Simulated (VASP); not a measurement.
# SrCuSi (P-6m2) in VASP: single point with PBEsol

Aim: the single point of SrCuSi with PBEsol.

Program: VASP 6.6.1. These are calculated values, not measurements. Logs are shortened: lines on timing, memory, paths and dates and some standing lists are left out, and cuts for length are marked.

## 1. The cell of the first run

It takes space group P-6m2 (No. 187, hexagonal). Conventional cell: a = 4.090 Å, b = 4.090 Å, c = 4.668 Å, α = 90.00°, β = 90.00°, γ = 120.00°. Sr (site symmetry -6m2) has 6 Si at 3.32 Å and 6 Cu at 3.32 Å and 6 Sr at 4.09 Å within 4.4 Å. Within 3.1 Å of Si (site symmetry -6m2) lie 3 Cu at 2.36 Å. Cu (site symmetry -6m2) has 3 Si at 2.36 Å within 3.1 Å.

## 2. Single point, PBEsol

Contents of INCAR:

```
PREC = Accurate
ENCUT = 600
EDIFF = 1E-6
ISMEAR = 1
SIGMA = 0.1
LREAL = F
LASPH = T
NELM = 120
ALGO = Normal
ISIF = 2
LWAVE = F
LCHARG = F
GGA = PS
NBANDS = 20
GGA_COMPAT = F
```

Contents of KPOINTS:

```
Automatic mesh
0
Gamma
  8 8 6
```

Contents of POSCAR:

```
SrCuSi
1.0
    4.0896135700      0.0000000000      0.0000000000
   -2.0448067900      3.5417092400      0.0000000000
    0.0000000000      0.0000000000      4.6678624300
Sr Si Cu
1 1 1
Direct
    0.0000000000      0.0000000000      0.0000000000
    0.6666666722      0.3333333315      0.4999999989
    0.3333333316      0.6666666714      0.4999999989
```

Potentials or basis: VASP PAW PBE potentials, release 64 (Sr_sv, Si, Cu).

Run with:

```console
cat potpaw_PBE.64/Sr_sv/POTCAR potpaw_PBE.64/Si/POTCAR potpaw_PBE.64/Cu/POTCAR > POTCAR
mpirun -np 1 vasp_std > vasp.out
```

OUTCAR:

```text
PREC = Accurate
   ENCUT = 600
   EDIFF = 1E-6
   ISMEAR = 1
   LREAL = F
   LASPH = T
   NELM = 120
   ISIF = 2
   GGA = PS

 ion  position               nearest neighbor table
   1  0.000  0.000  0.000-   2 3.32   3 3.32   2 3.32   3 3.32   3 3.32   2 3.32   3 3.32   2 3.32
                             3 3.32   2 3.32   3 3.32   2 3.32
   2  0.667  0.333  0.500-   3 2.36   3 2.36   3 2.36   1 3.32   1 3.32   1 3.32   1 3.32   1 3.32
                             1 3.32
   3  0.333  0.667  0.500-   2 2.36   2 2.36   2 2.36   1 3.32   1 3.32   1 3.32   1 3.32   1 3.32
                             1 3.32

  LATTYP: Found a hexagonal cell.
 ALAT       =     4.0896135700
 C/A-ratio  =     1.1413944986

  Lattice vectors:

 A1 = (   4.0896135700,   0.0000000000,   0.0000000000)
 A2 = (  -2.0448067900,   3.5417092400,   0.0000000000)
 A3 = (   0.0000000000,   0.0000000000,   4.6678624300)

Analysis of symmetry for initial positions (statically):
=====================================================================
 Subroutine PRICEL returns:
 Original cell was already a primitive cell.

 Routine SETGRP: Setting up the symmetry group for a
 hexagonal supercell.

 Subroutine GETGRP returns: Found 12 space group operations
 (whereof 12 operations were pure point group operations)
 out of a pool of 24 trial point group operations.

The static configuration has the point symmetry D_3h.

Analysis of symmetry for dynamics (positions and initial velocities):
=====================================================================
 Subroutine PRICEL returns:
 Original cell was already a primitive cell.

 Routine SETGRP: Setting up the symmetry group for a
 hexagonal supercell.

 Subroutine GETGRP returns: Found 12 space group operations
 (whereof 12 operations were pure point group operations)
 out of a pool of 24 trial point group operations.

The dynamic configuration has the point symmetry D_3h.

 Subroutine INISYM returns: Found 12 space group operations
 (whereof 12 operations are pure point group operations),
 and found     1 'primitive' translations

----------------------------------------------------------------------------------------

                                     Primitive cell

  volume of cell :      67.6104

  direct lattice vectors                    reciprocal lattice vectors
     4.089613570  0.000000000  0.000000000     0.244521880  0.141174774  0.000000000
    -2.044806790  3.541709240  0.000000000     0.000000000  0.282349547  0.000000000
     0.000000000  0.000000000  4.667862430     0.000000000  0.000000000  0.214230821

  length of vectors
     4.089613570  4.089613570  4.667862430     0.282349547  0.282349547  0.214230821

  position of ions in fractional coordinates (direct lattice)
     0.000000000  0.000000000  0.000000000
     0.666666672  0.333333332  0.499999999
     0.333333332  0.666666671  0.499999999

  ion indices of the primitive-cell ions
   primitive index   ion index
                 1           1
                 2           2
                 3           3

----------------------------------------------------------------------------------------

 KPOINTS: Automatic mesh

Automatic generation of k-mesh.
 Grid dimensions read from file:
 generate k-points for:    8    8    6

 Generating k-lattice:

  Cartesian coordinates                     Fractional coordinates (reciprocal lattice)
     0.030565235  0.017646847  0.000000000     0.125000000  0.000000000  0.000000000
     0.000000000  0.035293693  0.000000000     0.000000000  0.125000000  0.000000000
     0.000000000  0.000000000  0.035705137     0.000000000  0.000000000  0.166666667

  Length of vectors
     0.035293693  0.035293693  0.035705137

  Shift w.r.t. Gamma in fractional coordinates (k-lattice)
     0.000000000  0.000000000  0.000000000

 Subroutine IBZKPT returns following result:
 ===========================================

 Found     40 irreducible k-points:

 Following reciprocal coordinates:
            Coordinates               Weight
  0.000000  0.000000  0.000000      1.000000
  0.125000  0.000000  0.000000      6.000000
  0.250000  0.000000  0.000000      6.000000
  0.375000  0.000000  0.000000      6.000000
  0.500000  0.000000  0.000000      3.000000
  0.125000  0.125000  0.000000      6.000000
[... 16 lines left out ...]
  0.250000  0.000000  0.333333     12.000000
  0.375000  0.000000  0.333333     12.000000
 [... further k-points ...]
   k-points           NKPTS =     40   k-points in BZ     NKDIM =     40   number of bands    NBANDS=     20
   number of dos      NEDOS =    301   number of ions     NIONS =      3
   total plane-waves  NPLWV =  51840
   dimension x,y,z NGX =    36 NGY =   36 NGZ =   40
   dimension x,y,z NGXF=    72 NGYF=   72 NGZF=   80
   ions per type =               1   1   1
   NGX,Y,Z   is equivalent  to a cutoff of  14.63, 14.63, 14.25 a.u.
   NGXF,Y,Z  is equivalent  to a cutoff of  29.27, 29.27, 28.49 a.u.
 SYSTEM =  unknown system
   PREC   = accura    normal or accurate (medium, high low for compatibility)
   ISTART =      0    job   : 0-new  1-cont  2-samecut
   ICHARG =      2    charge: 1-file 2-atom 10-const
   ISPIN  =      1    spin polarized calculation?
   LNONCOLLINEAR =      F non collinear calculations
   LSORBIT =      F    spin-orbit coupling
   LASPH  =      T    aspherical Exc in radial PAW
   ENCUT  =  600.0 eV  44.10 Ry    6.64 a.u.   8.17  8.17  9.32*2*pi/ulx,y,z
   NELM   =    120;   NELMIN=  2; NELMDL= -5     # of ELM steps
   EDIFF  = 0.1E-05   stopping-criterion for ELM
   LREAL  =      F    real-space projection
[... 7 lines left out ...]
   TEBEG  =    0.0;   TEEND  =   0.0 temperature during run
   PSTRESS=    0.0 pullay stress
   NELECT =      25.0000    total number of electrons
   NUPDOWN=      -1.0000    fix difference up-down
   EMIN   =  10.00;   EMAX   =-10.00  energy-range for DOS
   EFERMI =   0.00;   METHOD = LEGACY
   ISMEAR =     1;   SIGMA  =   0.10  broadening in eV -4-tet -1-fermi 0-gaus
   EFERMI_NEDOS =   21; number of points for ismear=-14 and -15
   IALGO  =     38    algorithm
   IMIX   =      4    mixing-type and parameters
     AMIX     =   0.40;   BMIX     =  1.00
     AMIX_MAG =   1.60;   BMIX_MAG =  1.00
  volume/ion in A,a.u.               =      22.54       152.09
  Fermi-wavevector in a.u.,A,eV,Ry     =   1.175034  2.220492 18.785630  1.380705
  Thomas-Fermi vector in A             =   2.311421
   LORBIT       =      0    0 simple, 1 ext, 2 COOP (PROOUT), +10 PAW based schemes
   GGA     = PS    functional components
   LHFCALC =     F    Hartree Fock is set to
   AEXX    =    0.0000 exact exchange contribution
   IVDW    =     0    specifies the selected vdW correction
   LEPSILON=     F    determine dielectric tensor
   LRPA    =     F    only Hartree local field effects (RPA)
 non-spin polarized calculation
 Methfessel and Paxton  Order N= 1 SIGMA  =   0.10
  energy-cutoff  :      600.00
  volume of cell :       67.61
 maximum number of plane-waves:      2281
 NGX is ok and might be reduce to    36
   NGX = 17   NGY = 17   NGZ = 19

 number of electron      25.0000012 magnetization

 Free energy of the ion-electron system (eV)
  ---------------------------------------------------
  ext. energy  EPLUGINS =         0.00000000
  ---------------------------------------------------
  free energy    TOTEN  =       -12.94436740 eV

  energy without entropy =      -12.94367772  energy(sigma->0) =      -12.94413750

 E-fermi :   4.0791     XC(G=0):  -9.8386

 val. band max:        4.0561382378   @ k =   0.5000   0.0000   0.0000
 cond. band min:       4.0948500805   @ k =   0.3750   0.0000   0.1667
 fundamental gap:      0.0387118427
 Fermi energy:         4.0790756469

 k-point     1 :       0.0000    0.0000    0.0000
  band No.  band energies     occupation
      1     -30.7333      2.00000
      2     -12.7581      2.00000
      3     -12.7239      2.00000
      4     -12.7239      2.00000
      5      -4.6236      2.00000
      6       0.4042      2.00000
[... 12 lines left out ...]
     19       9.2379      0.00000
     20      10.0904      0.00000

 k-point     2 :       0.1250    0.0000    0.0000
  band No.  band energies     occupation
      1     -30.7305      2.00000
      2     -12.7682      2.00000
      3     -12.7509      2.00000
      4     -12.7334      2.00000
      5      -4.4450      2.00000
      6       0.3419      2.00000
[... 12 lines left out ...]
     19       9.2879      0.00000
     20      10.1714      0.00000

 k-point     3 :       0.2500    0.0000    0.0000
  band No.  band energies     occupation
      1     -30.7237      2.00000
      2     -12.8720      2.00000
      3     -12.7560      2.00000
      4     -12.7335      2.00000
      5      -3.9504      2.00000
      6       0.1690      2.00000
[... 12 lines left out ...]
     19       9.2583      0.00000
     20      11.2374      0.00000

 k-point     4 :       0.3750    0.0000    0.0000
  band No.  band energies     occupation
      1     -30.7169      2.00000
      2     -12.9722      2.00000
      3     -12.7784      2.00000
      4     -12.7160      2.00000
      5      -3.2929      2.00000
      6      -0.1038      2.00000
[... 12 lines left out ...]
     19       9.9573      0.00000
     20      11.8997      0.00000

 k-point     5 :       0.5000    0.0000    0.0000
  band No.  band energies     occupation
      1     -30.7141      2.00000
      2     -13.0126      2.00000
      3     -12.7877      2.00000
      4     -12.7087      2.00000
      5      -2.9132      2.00000
      6      -0.3267      2.00000
[... 12 lines left out ...]
     19      10.4601      0.00000
     20      10.8974      0.00000

 k-point     6 :       0.1250    0.1250    0.0000
  band No.  band energies     occupation
      1     -30.7257      2.00000
      2     -12.8372      2.00000
      3     -12.7544      2.00000
      4     -12.7386      2.00000
      5      -4.1078      2.00000
      6       0.2302      2.00000
[... 12 lines left out ...]
     19       9.7292      0.00000
     20      10.6436      0.00000

 k-point     7 :       0.2500    0.1250    0.0000
  band No.  band energies     occupation
      1     -30.7189      2.00000
      2     -12.9280      2.00000
      3     -12.7878      2.00000
      4     -12.7211      2.00000
      5      -3.5236      2.00000
      6       0.0458      2.00000
[... 12 lines left out ...]
     19      10.2332      0.00000
     20      11.5567      0.00000
[... 277 lines left out ...]
 k-point    20 :       0.3750    0.2500    0.1667
  band No.  band energies     occupation
      1     -30.7117      2.00000
      2     -12.9548      2.00000
      3     -12.8767      2.00000
      4     -12.7196      2.00000
      5      -2.7509      2.00000
      6       0.1193      2.00000
[... 12 lines left out ...]
     19      11.3953      0.00000
     20      11.8039      0.00000

 k-point    21 :       0.0000    0.0000    0.3333
  band No.  band energies     occupation
      1     -30.7318      2.00000
      2     -12.8375      2.00000
      3     -12.7199      2.00000
      4     -12.7199      2.00000
      5      -4.1228      2.00000
      6       0.3831      2.00000
[... 12 lines left out ...]
     19       8.2798      0.00000
     20      10.7586      0.00000

 k-point    22 :       0.1250    0.0000    0.3333
  band No.  band energies     occupation
      1     -30.7290      2.00000
      2     -12.8264      2.00000
      3     -12.7616      2.00000
      4     -12.7293      2.00000
      5      -3.9976      2.00000
      6       0.3473      2.00000
[... 12 lines left out ...]
     19       9.3649      0.00000
     20      11.1818      0.00000

 k-point    23 :       0.2500    0.0000    0.3333
  band No.  band energies     occupation
      1     -30.7223      2.00000
      2     -12.8618      2.00000
      3     -12.7977      2.00000
      4     -12.7518      2.00000
      5      -3.6521      2.00000
      6       0.2607      2.00000
[... 12 lines left out ...]
     19      10.1402      0.00000
     20      11.5364      0.00000

 k-point    24 :       0.3750    0.0000    0.3333
  band No.  band energies     occupation
      1     -30.7156      2.00000
      2     -12.9574      2.00000
      3     -12.7740      2.00000
      4     -12.7706      2.00000
      5      -3.2060      2.00000
      6       0.1476      2.00000
[... 12 lines left out ...]
     19      10.7246      0.00000
     20      11.8017      0.00000

 [... further k-points ...]

------------------------ aborting loop because EDIFF is reached ----------------------------------------

  FORCE on cell =-STRESS in cart. coord.  units (eV):
  Direction    XX          YY          ZZ          XY          YZ          ZX
  --------------------------------------------------------------------------------------
  -------------------------------------------------------------------------------------
  Total       -0.7451531     -0.7451531     -0.3876077      0.0000000      0.0000000     -0.0000000
  in kB      -17.6580543    -17.6580542     -9.1852250      0.0000000      0.0000000     -0.0000000
  external PRESSURE =     -14.8337778 kB  Pullay stress =       0.0000000 kB

 VOLUME and BASIS-vectors are now :
 -----------------------------------------------------------------------------
  energy-cutoff  :      600.00
  volume of cell :       67.61
      direct lattice vectors                 reciprocal lattice vectors
     4.089613570  0.000000000  0.000000000     0.244521880  0.141174774  0.000000000
    -2.044806790  3.541709240  0.000000000     0.000000000  0.282349547  0.000000000
     0.000000000  0.000000000  4.667862430     0.000000000  0.000000000  0.214230821

 POSITION                                       TOTAL-FORCE (eV/Angst)
 -----------------------------------------------------------------------------------
      0.00000      0.00000      0.00000        -0.000000     -0.000000      0.000000
      2.04481      1.18057      2.33393        -0.000000     -0.000000      0.000000
     -0.00000      2.36114      2.33393         0.000000      0.000000      0.000000
 -----------------------------------------------------------------------------------
    total drift:                                0.000006     -0.000005      0.000002

  FREE ENERGIE OF THE ION-ELECTRON SYSTEM (eV)
  ---------------------------------------------------
  free  energy   TOTEN  =       -12.9443673968 eV

  energy  without entropy=      -12.9436777177  energy(sigma->0) =      -12.94413750
```

Run time: 87 s. Hardware: 1 thread of Intel Xeon 8481C, shared host; peak memory 0.27 GiB.

Results:

- Free energy: -12.9444 eV
- Pressure: -1.5 GPa
- Band gap on the k mesh: zero (an odd number of electrons rules out a gap without spin polarisation)

Levels at points of the mesh, in eV from the Fermi level:
```
           k point  band 9  band 10  band 11  band 12  band 13  band 14  band 15  band 16
(0.00, 0.00, 0.00)   -2.92    -2.92    -0.55     0.88     1.21     1.21     3.30     5.12
(0.50, 0.00, 0.00)   -3.03    -3.00    -2.93    -0.19    -0.02     1.19     3.50     4.23
(0.00, 0.00, 0.50)   -2.95    -2.95    -2.79     2.08     2.08     3.37     3.37     3.50
(0.50, 0.00, 0.50)   -2.97    -2.95    -2.74    -0.63    -0.60     0.22     3.77     4.87
```

Caveat: the PAW data sets were made with another functional, which shifts forces and pressure a little.

The gap in the log of VASP goes by the Fermi energy; the results here count the filled bands.